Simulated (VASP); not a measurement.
# Cr3Ni (Pm-3m) in VASP: notebook, part 2 of 2

VASP 6.6.1. The steps go on from the part before.

## (3) Relaxation of cell and atoms, PBEsol+D3(BJ), collinear spin, ferromagnetic start

This run uses another cell than the first one, of 11.37 Å³/atom.

INCAR

```
PREC     = Accurate       # precision mode
ENCUT    = 600            # plane-wave cutoff, eV
EDIFF    = 1E-6           # SCF threshold, eV
ISMEAR   = -1             # smearing method
SIGMA    = 0.1            # smearing width, eV
LREAL    = False          # projectors in reciprocal space
LASPH    = True           # aspherical terms in the spheres
NELM     = 150            # most SCF steps
ALGO     = Normal         # electronic algorithm
ISIF     = 3              # what is computed and relaxed
LWAVE    = False          # write WAVECAR
LCHARG   = False          # write CHGCAR
ISPIN    = 2              # spin polarisation
MAGMOM   = 2.1 2.1 2.1 1  # initial moments
LORBIT   = 11             # projections on sites
LMAXMIX  = 4              # l up to which the mixer works
GGA      = PS             # functional
IVDW     = 12             # dispersion correction
IBRION   = 2              # ionic algorithm
NSW      = 60             # ionic steps
EDIFFG   = -0.01          # ionic threshold
```

KPOINTS

```
regular mesh
0
Gamma
  7 7 7
```

POSCAR

```
Cr3Ni
1.0
    3.5692710000      0.0000000000      0.0000000000
    0.0000000000      3.5692710000      0.0000000000
    0.0000000000      0.0000000000      3.5692710000
Cr Ni
3 1
Direct
    0.0000000000      0.5000000000      0.5000000000
    0.5000000000      0.5000000000      0.0000000000
    0.5000000000      0.0000000000      0.5000000000
    0.0000000000      0.0000000000      0.0000000000
```

Potentials or basis: VASP PAW PBE potentials, release 64 (Cr_pv, Ni).

Started as:

```console
$ cat potpaw_PBE.64/Cr_pv/POTCAR potpaw_PBE.64/Ni/POTCAR > POTCAR
$ mpirun -np 1 vasp_std > vasp.out
```

OUTCAR:

```text
PREC = Accurate
   ENCUT = 600
   EDIFF = 1E-6
   ISMEAR = -1
   LREAL = False
   LASPH = True
   NELM = 150
   ISIF = 3
   ISPIN = 2
   LORBIT = 11
   GGA = PS
   IVDW = 12
   IBRION = 2
   NSW = 60
   EDIFFG = -0.01
 IVDW          = 12

 ion  position               nearest neighbor table
   1  0.000  0.500  0.500-   2 2.52   3 2.52   4 2.52   2 2.52   4 2.52   3 2.52   4 2.52   4 2.52
                             2 2.52   3 2.52   2 2.52   3 2.52
   2  0.500  0.500  0.000-   1 2.52   3 2.52   4 2.52   1 2.52   3 2.52   3 2.52   4 2.52   3 2.52
                             1 2.52   4 2.52   1 2.52   4 2.52
   3  0.500  0.000  0.500-   1 2.52   2 2.52   4 2.52   2 2.52   4 2.52   1 2.52   2 2.52   2 2.52
                             1 2.52   4 2.52   4 2.52   1 2.52
   4  0.000  0.000  0.000-   1 2.52   2 2.52   3 2.52   1 2.52   3 2.52   1 2.52   2 2.52   1 2.52
                             2 2.52   3 2.52   3 2.52   2 2.52

  LATTYP: Found a simple cubic cell.
 ALAT       =     3.5692710000

  Lattice vectors:

 A1 = (   3.5692710000,   0.0000000000,   0.0000000000)
 A2 = (   0.0000000000,   3.5692710000,   0.0000000000)
 A3 = (   0.0000000000,   0.0000000000,   3.5692710000)

Analysis of symmetry for initial positions (statically):
=====================================================================
 Subroutine PRICEL returns:
 Original cell was already a primitive cell.

 Routine SETGRP: Setting up the symmetry group for a
 simple cubic supercell.

 Subroutine GETGRP returns: Found 48 space group operations
 (whereof 48 operations were pure point group operations)
[... 184 lines left out ...]
 Edisp (eV)   -1.79449

 E8    (eV) :    -1.1940
[... 123 lines left out ...]
 number of electron      46.0000019 magnetization       0.0000013

 number of electron      46.0000019 magnetization      -0.0000026

 Free energy of the ion-electron system (eV)
  ---------------------------------------------------
  ext. energy  EPLUGINS =         0.00000000
  ---------------------------------------------------
  free energy    TOTEN  =       -36.35790356 eV

  energy without entropy =      -36.20204941  energy(sigma->0) =      -36.27997649

 E-fermi :  11.1788     XC(G=0): -14.1108

 val. band max:       11.1779512381   @ k =   0.4286   0.1429   0.1429
 cond. band min:      11.1825313421   @ k =   0.4286   0.1429   0.1429
 fundamental gap:      0.0045801041
 Fermi energy:        11.1788396404

 spin component 1

 k-point     1 :       0.0000    0.0000    0.0000
  band No.  band energies     occupation
      1     -31.8632      1.00000
      2     -31.8632      1.00000
      3     -31.8632      1.00000
      4     -31.3896      1.00000
      5     -31.3896      1.00000
      6     -31.3896      1.00000
[... 669 lines left out ...]
     30      13.7299      0.00000
     31      14.0246      0.00000
 Fermi energy:        11.1788396404

 spin component 2

 k-point     1 :       0.0000    0.0000    0.0000
  band No.  band energies     occupation
      1     -31.8632      1.00000
      2     -31.8632      1.00000
      3     -31.8632      1.00000
      4     -31.3896      1.00000
      5     -31.3896      1.00000
      6     -31.3896      1.00000
[... 704 lines left out ...]
  FREE ENERGIE OF THE ION-ELECTRON SYSTEM (eV)
  ---------------------------------------------------
  free  energy   TOTEN  =       -38.2671775786 eV

  energy  without entropy=      -38.1113234281  energy(sigma->0) =      -38.18925050

 reached required accuracy - stopping structural energy minimisation

 total charge

# of ion       s       p       d       tot
------------------------------------------
    1        0.441   6.404   4.288  11.133
    2        0.441   6.404   4.288  11.133
    3        0.441   6.404   4.288  11.133
    4        0.616   0.723   8.331   9.670
--------------------------------------------------
tot          1.939  19.936  21.195  43.069

 magnetization (x)

# of ion       s       p       d       tot
------------------------------------------
    1       -0.000  -0.000  -0.000  -0.000
    2       -0.000  -0.000  -0.000  -0.000
    3       -0.000  -0.000  -0.000  -0.000
    4        0.000   0.000   0.000   0.000
--------------------------------------------------
tot          0.000   0.000   0.000   0.000
```

Wall time 2.1 min (1 thread of Intel Xeon 6975P-C (Granite Rapids), shared host); peak memory 0.23 GiB.

Results:

```
Free energy                                           : -38.2672 eV
Relaxed volume                                        : 10.69 Å³/atom
Relaxed cell                                          : a = 3.497 Å, b = 3.497 Å, c = 3.497 Å, α = 90.00°, β = 90.00°, γ = 90.00°
Space group after relaxing (to 0.1 Å)                 : Pm-3m (No. 221)
Energy gained by relaxing                             : 34.4 meV/atom
Ionic steps                                           : 4
Pressure after relaxing                               : -0.1 GPa
Band gap on the k mesh                                : zero (filled and empty bands overlap)
Net moment                                            : 0.00 μB per cell
Valence electrons inside the program's atomic spheres : Cr 11.13; Ni 9.67
Dispersion energy per atom                            : -0.477 eV
```

Step by step:
```csv
step,energy change (eV),largest force (eV/Å),pressure (GPa),volume (Å³)
1,0.0000,0.0000,-15.24,45.47
2,0.2581,0.0000,34.49,38.72
3,-0.1373,0.0000,-0.41,42.81
4,-0.1375,0.0000,-0.10,42.76
```

Final structure:
```
Cr Ni
1.0
     3.49679    0.00000    0.00000
     0.00000    3.49679    0.00000
     0.00000    0.00000    3.49679
Cr Ni
3 1
Direct
  0.00000 0.50000 0.50000
  0.50000 0.50000 0.00000
  0.50000 0.00000 0.50000
  0.00000 0.00000 0.00000
```

Caveat: the moments typed at the start vanished in this run; the PAW data sets were made with another functional, which shifts forces and pressure a little.

## (4) Relaxation of cell and atoms, LDA, collinear spin, ferromagnetic start

This run uses another cell than the first one, of 11.37 Å³/atom.

INCAR

```
SYSTEM = Cr3Ni
  PREC = Accurate
  ENCUT = 600
  EDIFF = 1E-6
  ISMEAR = -1
  SIGMA = 0.1
  LREAL = .FALSE.
  LASPH = .TRUE.
  NELM = 150
  ALGO = Normal
  ISIF = 3
  LWAVE = .FALSE.
  LCHARG = .FALSE.
  ISPIN = 2
  MAGMOM = 2.1 2.1 2.1 1
  LORBIT = 11
  LMAXMIX = 4
  IBRION = 2
  NSW = 60
  EDIFFG = -0.01
```

KPOINTS

```
regular mesh
0
G
  7 7 7
  0 0 0
```

POSCAR is that of step 3.

Potentials or basis: VASP PAW LDA potentials, release 64 (Cr_pv, Ni).

Started as:

```console
$ cat potpaw_LDA.64/Cr_pv/POTCAR potpaw_LDA.64/Ni/POTCAR > POTCAR
$ mpirun -np 1 vasp_std > vasp.out
```

Run time: 2.6 min. Hardware: 1 thread of Intel Xeon 6975P-C (Granite Rapids), shared host; peak memory 0.2 GiB.

The run converged. Its results:

- Free energy: -38.0242 eV
- Relaxed volume: 10.66 Å³/atom
- Relaxed cell: a = 3.494 Å, b = 3.494 Å, c = 3.494 Å, α = 90.00°, β = 90.00°, γ = 90.00°
- Space group after relaxing (to 0.1 Å): Pm-3m (No. 221)
- Energy gained by relaxing: 36.8 meV/atom
- Ionic steps: 7
- Pressure after relaxing: 0.0 GPa
- Band gap on the k mesh: zero (filled and empty bands overlap)
- Net moment: 0.00 μB per cell
- Valence electrons inside the program's atomic spheres: Cr 11.14; Ni 9.68

Step by step:
```tsv
step	energy change (eV)	largest force (eV/Å)	pressure (GPa)	volume (Å³)
1	0.0000	0.0000	-15.98	45.47
2	0.3060	0.0000	37.37	38.41
3	-0.1469	0.0000	-0.47	42.75
4	-0.1471	0.0000	-0.19	42.69
5	-0.1471	0.0000	0.17	42.63
6	-0.1471	0.0000	-0.29	42.70
7	-0.1471	0.0000	-0.01	42.66
```

Final structure:
```cif
data_structure
_symmetry_space_group_name_H-M 'P 1'
_symmetry_Int_Tables_number 1
_cell_length_a 3.4941
_cell_length_b 3.4941
_cell_length_c 3.4941
_cell_angle_alpha 90.000
_cell_angle_beta 90.000
_cell_angle_gamma 90.000
_cell_volume 42.66
loop_
_atom_site_label
_atom_site_type_symbol
_atom_site_fract_x
_atom_site_fract_y
_atom_site_fract_z
_atom_site_occupancy
Cr1 Cr 0.00000 0.50000 0.50000 1
Cr2 Cr 0.50000 0.50000 0.00000 1
Cr3 Cr 0.50000 0.00000 0.50000 1
Ni1 Ni 0.00000 0.00000 0.00000 1
```

Levels at points of the mesh, in eV from the Fermi level:
Spin up:
```tsv
k point	band 19	band 20	band 21	band 22	band 23	band 24	band 25	band 26
(0.00, 0.00, 0.00)	-1.34	-0.03	-0.03	1.67	1.67	1.67	2.10	2.10
```
Spin down:
```tsv
k point	band 18	band 19	band 20	band 21	band 22	band 23	band 24	band 25	band 26	band 27
(0.00, 0.00, 0.00)	-1.34	-1.34	-0.03	-0.03	1.67	1.67	1.67	2.10	2.10	2.77
```

Caveat: the moments typed at the start vanished in this run.
